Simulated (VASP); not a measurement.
## Dynamics of BrF3 at finite temperature

Aim: follow BrF3 in time and read averages from the run. The start is a cell from a database of measured crystal structures.

Main program and level: VASP 6.6.1; PBEsol; plane waves and PAW (Br, F).

Most raw output is cut from this account.

**1. Set-up**

The structure is orthorhombic, space group Cmc2_1 (No. 36). Conventional cell: a = 5.315 Å, b = 7.305 Å, c = 6.624 Å, α = 90.00°, β = 90.00°, γ = 90.00°. Br has 3 F at 1.71 to 1.89 Å nearest. F has 1 Br at 1.71 Å nearest. Nearest to F lie 1 Br at 1.89 Å. F has 1 Br at 1.77 Å nearest. Farther neighbours and most contacts between anions are not listed.

Coordinates:

```cif
data_structure
_symmetry_space_group_name_H-M 'Cmc2_1'
_symmetry_Int_Tables_number 36
_cell_length_a 5.3150
_cell_length_b 7.3050
_cell_length_c 6.6240
_cell_angle_alpha 90.000
_cell_angle_beta 90.000
_cell_angle_gamma 90.000
_cell_volume 257.18
loop_
_atom_site_label
_atom_site_type_symbol
_atom_site_symmetry_multiplicity
_atom_site_Wyckoff_symbol
_atom_site_fract_x
_atom_site_fract_y
_atom_site_fract_z
_atom_site_occupancy
Br1 Br 4 a 0.50000 0.15850 0.57200 1
F1 F 4 a 0.50000 0.25880 0.80520 1
F2 F 4 a 0.50000 0.93580 0.71680 1
F3 F 4 a 0.50000 0.38230 0.46800 1
```

**2. Relax the host**

The later steps need the crystal at this functional's own lattice; a raised cutoff keeps the stress reliable while the cell changes.

The input, INCAR:

```
SYSTEM = BrF3
PREC = Accurate
ENCUT = 520
EDIFF = 1E-06
NELM = 120
ISMEAR = 0
SIGMA = 0.1
LREAL = .FALSE.
ALGO = Normal
GGA = PS
NBANDS = 36
LORBIT = 11
LWAVE = .FALSE.
LCHARG = .FALSE.
KPAR = 4
IBRION = 2
NSW = 40
ISIF = 3
EDIFFG = -0.02
POTIM = 0.4
```

The input, POSCAR:

```
BrF3
1.0
    2.6575000000     -3.6525000000      0.0000000000
    2.6575000000      3.6525000000      0.0000000000
    0.0000000000      0.0000000000      6.6240000000
Br F
2 6
Direct
    0.6585000000      0.3415000000      0.4280000000
    0.3415000000      0.6585000000      0.9280000000
    0.7588000000      0.2412000000      0.1948000000
    0.2412000000      0.7588000000      0.6948000000
    0.4358000000      0.5642000000      0.2832000000
    0.5642000000      0.4358000000      0.7832000000
    0.8823000000      0.1177000000      0.5320000000
    0.1177000000      0.8823000000      0.0320000000
```

The input, KPOINTS:

```
Automatic mesh
0
Gamma
5 5 3
0 0 0
```

PAW data sets: Br and F (PBE family, release 64).

The run is started by

```bash
mpirun -np 4 vasp_std
```

Wall time 5.2 min (4 MPI ranks of Intel Xeon 6975P-C (Granite Rapids), shared host); peak memory 1.1 GiB.

Step by step (22 of 40):

```tsv
step	energy less that of the first step (eV)	largest force (eV/Å)	pressure (GPa)	volume (Å³)
1	0.0000	1.7739	5.22	128.59
3	-0.1671	0.3197	-0.27	131.40
5	-0.1672	0.3400	-0.03	131.26
7	-0.1875	0.3023	-0.56	131.26
8	-0.1968	0.2387	-0.60	130.89
10	-0.2470	0.4185	-0.43	127.55
12	-0.2508	0.4382	-0.14	127.03
14	-0.2689	0.1729	0.51	125.37
16	-0.2722	0.1420	0.33	125.70
18	-0.2738	0.2855	-0.57	127.01
20	-0.2812	0.1119	0.15	126.37
21	-0.2812	0.1209	0.17	126.37
23	-0.2840	0.1523	-0.09	126.84
25	-0.2863	0.1229	0.25	127.12
27	-0.2883	0.0824	0.11	127.83
29	-0.2890	0.0747	-0.18	128.18
31	-0.2903	0.0769	0.08	128.14
33	-0.2910	0.0576	0.01	128.26
34	-0.2913	0.0483	0.02	128.28
36	-0.2917	0.1371	0.06	128.53
38	-0.2922	0.0828	0.02	128.48
40	-0.2926	0.0643	-0.32	128.79
```

```tsv
conventional cell, symmetrised	before	after	change
a (Å)	5.315	5.471	+2.9 %
b (Å)	7.305	7.651	+4.7 %
c (Å)	6.624	6.154	-7.1 %
volume (Å³/atom)	16.07	16.10	+0.2 %
```

The atoms that moved most (Å, as changes of fractional coordinates times the final cell):

```tsv
atom	dx	dy	dz	length
F7	0.000	0.063	0.170	0.181
F8	0.000	-0.063	0.170	0.181
F3	0.000	-0.018	-0.130	0.131
F4	0.000	0.018	-0.130	0.131
F5	0.000	0.056	-0.091	0.107
F6	0.000	-0.056	-0.091	0.107
Br2	0.000	0.015	0.051	0.053
Br1	0.000	-0.015	0.051	0.053
```

The relaxed structure:

```xyz
8
Lattice="2.7353 -3.8256 0.0000 2.7353 3.8256 0.0000 0.0000 0.0000 6.1539" Properties=species:S:1:pos:R:3 pbc="T T T"
Br    2.7353   -1.2275    2.6852
Br    2.7353    1.2275    5.7621
F     2.7353   -1.9979    1.0690
F     2.7353    1.9979    4.1460
F     2.7353    0.5468    1.6517
F     2.7353   -0.5468    4.7287
F     2.7353   -2.8620    3.4434
F     2.7353    2.8620    0.3665
```

The run used up its steps with a largest force of 0.06 eV/Å at its last finished step, so it is continued.

**3. Going on with the relaxation**

The relaxation goes on from its last finished geometry.

INCAR: that of step 2 with these lines changed.

```diff
@@ -15,3 +15,3 @@
 KPAR = 4
-IBRION = 2
+IBRION = 1
 NSW = 40
@@ -19,2 +19,2 @@
 EDIFFG = -0.02
-POTIM = 0.4
+POTIM = 0.3
```

The input, POSCAR:

```
BrF3
1.0
    2.7352744430     -3.8255784149      0.0000000000
    2.7352744430      3.8255784149      0.0000000000
    0.0000000000      0.0000000000      6.1539391701
Br F
2 6
Direct
    0.6604371329      0.3395628671      0.4363314126
    0.3395628671      0.6604371329      0.9363314126
    0.7611247556      0.2388752444      0.1737127091
    0.2388752444      0.7611247556      0.6737127091
    0.4285356503      0.5714643497      0.2684042539
    0.5714643497      0.4285356503      0.7684042539
    0.8740662966      0.1259337034      0.5595516245
    0.1259337034      0.8740662966      0.0595516245
```

KPOINTS is that of step 2.

The run is started by

```bash
mpirun -np 4 vasp_std
```

Elapsed: 3.4 min, on 4 MPI ranks; peak memory 1.1 GiB.

The gap is read on the k-mesh alone, so it is an upper bound where the band edges lie off the mesh. The PAW data sets were made with PBE, which is usual practice but a small mismatch for other functionals. The run keeps the 4 symmetry operations of its start, so it cannot find a distortion of lower symmetry.

Relaxation path (22 of 38):

```tsv
step	energy less that of the first step (eV)	largest force (eV/Å)	pressure (GPa)	volume (Å³)
1	0.0000	0.0609	-0.06	128.79
3	-0.0014	0.0532	0.05	128.90
5	-0.0035	0.0419	0.09	129.50
6	-0.0047	0.0434	0.11	130.01
8	-0.0045	0.0404	0.06	129.89
10	-0.0054	0.0377	0.07	130.28
12	-0.0065	0.0329	0.02	130.81
13	-0.0066	0.0315	0.01	130.83
15	-0.0067	0.0316	0.01	130.84
17	-0.0066	0.0327	0.02	130.82
19	-0.0069	0.0308	0.00	130.88
20	-0.0063	0.0311	0.02	130.80
22	-0.0060	0.0320	0.02	130.76
24	-0.0057	0.0331	0.01	130.73
26	-0.0060	0.0304	0.03	130.76
27	-0.0051	0.0326	0.01	130.66
29	-0.0074	0.0272	0.05	130.90
31	-0.0071	0.0274	0.02	130.90
33	-0.0072	0.0274	0.01	130.92
34	-0.0069	0.0289	0.02	130.86
36	-0.0077	0.0250	0.03	131.00
38	-0.0096	0.0192	0.02	131.40
```

```tsv
conventional cell, symmetrised	before	after	change
a (Å)	5.471	5.559	+1.6 %
b (Å)	7.651	7.781	+1.7 %
c (Å)	6.154	6.075	-1.3 %
volume (Å³/atom)	16.10	16.42	+2.0 %
```

The atoms that moved most (Å, as changes of fractional coordinates times the final cell):

```tsv
atom	dx	dy	dz	length
F7	0.000	0.040	0.033	0.052
F8	0.000	-0.040	0.033	0.052
F5	0.000	-0.025	-0.019	0.032
F6	0.000	0.025	-0.019	0.032
F4	0.000	0.022	-0.010	0.025
F3	0.000	-0.022	-0.010	0.025
Br1	0.000	-0.005	-0.004	0.006
Br2	0.000	0.005	-0.004	0.006
```

The relaxed structure:

```xyz
8
Lattice="2.7797 -3.8904 0.0000 2.7797 3.8904 0.0000 0.0000 0.0000 6.0754" Properties=species:S:1:pos:R:3 pbc="T T T"
Br    2.7797   -1.2533    2.6470
Br    2.7797    1.2533    5.6847
F     2.7797   -2.0542    1.0453
F     2.7797    2.0542    4.0830
F     2.7797    0.5309    1.6114
F     2.7797   -0.5309    4.6491
F     2.7797   -2.8710    3.4327
F     2.7797    2.8710    0.3950
```

A gap read on the k-mesh alone can miss the band edges.

Numbers from this step:

| Quantity | Value |
| --- | --- |
| electronic cycles | 237 |
| electrons | 56 |
| free energy (TOTEN) | -22.92 eV |
| Fermi energy | -0.4105 eV |
| metallic | no |
| gap on the k-mesh | 2.125 eV |
| least direct gap on the k-mesh | 2.362 eV |

The run ended after 38 ionic steps, 0.010 eV below its first step, once forces and stress met EDIFFG = -0.02.

**4. Molecular dynamics**

System of this step: BrF3. Symmetry: Cmc2_1, No. 36, orthorhombic system. The conventional cell has a = 5.559 Å, b = 7.781 Å, c = 6.075 Å, α = 90.00°, β = 90.00°, γ = 90.00°. Br has 2 F at 1.79 to 1.80 Å nearest. F has 1 Br at 1.79 Å nearest. F has 1 Br at 2.06 Å nearest. Nearest to F lie 1 Br at 1.80 Å. Farther neighbours and most contacts between anions are not listed.

Few k-points, a looser threshold and, at fixed cell, a modest cutoff make many steps affordable, at some cost in the accuracy of forces and more in that of pressure. The electronic smearing is set to the highest ionic temperature of the stage, and to no less than 300 K.

The input, INCAR:

```
SYSTEM = BrF3
PREC = Normal
ENCUT = 340
EDIFF = 1E-04
NELM = 120
ISMEAR = -1
SIGMA = 0.0259
LREAL = Auto
ALGO = VeryFast
GGA = PS
LWAVE = .FALSE.
LCHARG = .FALSE.
NCORE = 4
IBRION = 0
NSW = 250
POTIM = 1
TEBEG = 100
TEEND = 100
ISYM = 0
ISIF = 2
NELMIN = 4
MAXMIX = 40
NBLOCK = 1
RANDOM_SEED = 725464 0 0
NWRITE = 1
MDALGO = 4
NHC_NCHAINS = 3
NHC_PERIOD = 40
```

The input, POSCAR:

```
BrF3
1.0
    0.0000000000      7.7807234118      6.0754066047
    0.0000000000     -7.7807234118      6.0754066047
    5.5593924034      0.0000000000     -6.0754066047
Br F
8 24
Direct
    0.3873117586      0.5483866996      0.5000000000
    0.8873117586      0.0483866997      0.5000000000
    0.8873117586      0.5483866997      0.0000000000
    0.3873117586      0.0483866997      0.0000000000
    0.7983866996      0.6373117586      0.5000000000
    0.2983866997      0.1373117585      0.5000000000
    0.2983866997      0.6373117586      0.0000000000
    0.7983866997      0.1373117586      0.0000000000
    0.2040190037      0.4680298582      0.5000000000
    0.7040190037      0.9680298582      0.5000000000
    0.7040190037      0.4680298582      0.0000000000
    0.2040190037      0.9680298582      0.0000000000
    0.7180298582      0.4540190037      0.5000000000
    0.2180298582      0.9540190037      0.5000000000
    0.2180298582      0.4540190037      0.0000000000
    0.7180298582      0.9540190037      0.0000000000
    0.4167318122      0.3485024724      0.5000000000
    0.9167318122      0.8485024724      0.5000000000
    0.9167318122      0.3485024724      0.0000000000
    0.4167318122      0.8485024724      0.0000000000
    0.5985024724      0.6667318122      0.5000000000
    0.0985024724      0.1667318122      0.5000000000
    0.0985024724      0.6667318122      0.0000000000
    0.5985024724      0.1667318122      0.0000000000
    0.3480156198      0.7170027756      0.5000000000
    0.8480156198      0.2170027756      0.5000000000
    0.8480156198      0.7170027756      0.0000000000
    0.3480156198      0.2170027756      0.0000000000
    0.4670027756      0.0980156198      0.5000000000
    0.9670027756      0.5980156198      0.5000000000
    0.9670027756      0.0980156198      0.0000000000
    0.4670027756      0.5980156198      0.0000000000
```

The input, KPOINTS:

```
Automatic mesh
0
Gamma
1 1 1
0 0 0
```

The run is started by

```bash
mpirun -np 4 vasp_gam
```

It took 6.7 min on 4 MPI ranks; peak memory 0.68 GiB.

Rows from the run:

```tsv
time (fs)	T (K)	potential (meV/atom)
1.0	100	0.0
18.0	63	4.8
34.0	53	7.1
51.0	68	6.7
67.0	78	6.8
84.0	85	7.2
101.0	69	10.6
117.0	101	8.5
134.0	91	11.3
150.0	84	13.6
167.0	88	14.7
184.0	100	15.0
200.0	116	14.2
217.0	115	15.1
233.0	137	11.9
250.0	91	15.9
```

Mean square displacement at the end: Br 0.030 Å², F 0.083 Å².

Positions (Å) and forces (eV/Å) at 250.0 fs:

```xyz
32
Lattice="0.000 7.781 6.075 0.000 -7.781 6.075 5.559 0.000 -6.075" Properties=species:S:1:pos:R:3:forces:R:3 pbc="T T T"
Br    2.781   -1.220    2.568   -0.476   -0.238    0.673
Br    2.697    6.768    2.660   -0.118   -0.287   -0.238
Br    0.082    2.577    8.753    0.291   -0.284    0.363
Br    5.446    2.675   -3.339    0.201    0.639    1.872
Br    2.764    1.195    5.524    0.012   -0.133    0.005
Br    2.661    1.318   -0.332   -0.592   -0.293    0.586
Br    0.123   -2.802    5.719    0.078    0.055    0.096
Br    0.171    5.113    5.773   -0.653   -0.222   -0.271
F     2.892   -1.798    0.916    0.214   -0.584   -0.662
F     2.890   -1.793    7.142    0.211   -0.076   -0.077
F     5.494    1.741    1.124   -0.089    0.186   -0.182
F     5.307   -5.845    1.210   -0.074   -0.622   -1.921
F     2.833    1.864    3.858    0.033   -0.032    0.123
F     2.790   -5.731    4.161    0.244    0.628   -0.749
F     0.097   -2.253    4.017    0.042    0.443    0.344
F     5.491   -1.990    4.140    0.080    0.180    0.108
F     2.360    0.512    1.545    0.106    0.333    0.297
F     2.623    0.740    7.572   -0.007    0.008    0.080
F     0.359    4.332    7.734    0.021   -0.109    0.058
F     0.018   -3.244    7.865    0.047   -0.515   -0.262
F     2.593   -0.682    4.609    0.024    0.156    0.047
F     2.244   -0.397   -1.497    0.331    0.066    0.342
F     0.253   -4.590    4.773   -0.123   -0.263   -0.008
F     0.093    3.322    4.811    0.134   -0.136   -0.068
F     2.895   -2.920    3.162    0.212    0.366   -0.073
F     2.878    5.139    3.388   -0.130    0.125    0.094
F     0.001    0.944    9.521   -0.161    0.296   -0.024
F     5.310    0.998   -2.633    0.135    0.427    0.047
F     2.771    2.920    0.508    0.203   -0.309   -0.215
F     2.973    2.853    6.159   -0.165    0.134   -0.036
F     0.098    6.736    6.537    0.103    0.152   -0.033
F     0.135   -1.122    6.376   -0.150   -0.087   -0.303
```

Numbers from this step:

| Property | Result |
| --- | --- |
| electronic cycles | 1017 |
| electrons | 224 |
| mean temperature over the second half | 103.3 K |
| mean potential energy over the second half | -2.881 eV/atom |

Second half of the stage. Table of pair distribution g(r) by r; read off at these points:

```tsv
r (Å)	F-F	F-Br	Br-Br
0.04	0	0	0
0.21	0	0	0
0.39	0	0	0
0.56	0	0	0
0.64	0	0	0
0.81	0	0	0
0.99	0	0	0
1.16	0	0	0
1.33	0	0	0
1.50	0	0	0
1.67	0	0.057	0
1.84	0	3.46	0
1.93	0	0.064	0
2.10	0	5.20	0
2.27	0	0.123	0
2.44	1.31	0	0
2.53	2.01	0	0
2.61	1.88	0	0
2.79	1.19	0	0
2.96	1.45	0.173	0
3.04	1.85	0.66	0
3.21	1.52	1.33	0
3.39	1.16	1.66	0
3.56	0.941	1.93	0
3.73	0.571	1.04	0.446
3.90	1.51	0.574	4.64
4.07	0.501	0.632	0.402
4.16	0.438	0.487	1.21
4.33	0.74	0.742	2.16
4.50	0.808	1.41	1.93
4.67	1.33	1.23	2.14
4.76	1.75	0.965	2.17
4.84	1.51	1.07	3.31
5.01	0.887	0.306	0.19
5.19	0.821	0.369	0.23
5.27	0.997	0.746	0
5.36	0.692	0.866	0.432
5.44	0.761	1.17	0.547
5.61	0.754	1.36	1.06
5.79	0.925	1.47	0.327
5.96	0.877	1.72	0.913
```

Beyond half the shortest lattice vector, 4.1 Å, g(r) counts periodic images.

From every step, with the plain mean of all displacements taken off; figures from the saved frames alone differ a little. The mean square displacement by time:

```tsv
time (fs)	Br (Å²)	F (Å²)
5	1.0e-4	3.0e-4
10	4.0e-4	0.001
15	9.0e-4	0.0021
20	0.0014	0.00325
25	0.0019	0.0046
30	0.0024	0.006
35	0.0029	0.0075
40	0.0035	0.0089
45	0.004	0.0101
50	0.00457	0.0113
55	0.0051	0.0126
60	0.0057	0.0141
65	0.0062	0.0161
70	0.00675	0.0183
75	0.00737	0.0204
80	0.0081	0.0226
85	0.00915	0.0248
90	0.0104	0.0268
95	0.0117	0.0288
100	0.0130	0.0306
105	0.0142	0.0326
110	0.0151	0.0349
115	0.0158	0.0376
120	0.0165	0.0407
125	0.0172	0.0438
130	0.0183	0.0467
135	0.0196	0.0493
140	0.0212	0.0513
145	0.0232	0.053
150	0.0252	0.0543
155	0.0271	0.0555
160	0.0288	0.0567
165	0.0301	0.0579
170	0.0311	0.0592
175	0.0319	0.0605
180	0.0326	0.0618
185	0.0333	0.0630
190	0.0338	0.0641
195	0.0343	0.0649
200	0.0345	0.0658
205	0.0345	0.067
210	0.0342	0.0685
215	0.0336	0.0704
220	0.0327	0.0725
225	0.0318	0.0747
230	0.0308	0.0771
235	0.0302	0.0794
240	0.0298	0.0813
245	0.0299	0.0824
```

**5. Outcome**

```yaml
stage_1_nhc_100_to_100_k: mean temperature over the second half 103 K
```

What this shows: Over the second half of the last stage the temperature averages 103 K, against a target of 100 K at its end. The stage lasts 249 fs, and over its second half the mean square displacements average 0.029 Å² for Br and 0.064 Å² for F. The run is short and the cell small, so averages carry sampling noise and a crystal can overheat past its melting point. Pair distances beyond half the cell's width count periodic images.

[Lines on the potential files, build, host, timing and source positions are cut from VASP's logs without a mark.]

[Logs are printed without paths, hosts, clocks, repeated set-up lines and the standing remarks that a program may print on its own settings, such as how far it seeks lower states.]

[Hosts, paths, dates, database ids (printed as entryN), source tags and the programs' standing remarks are cut or masked in the printed files.]

[Runs that stopped without an error message from VASP are left out.]
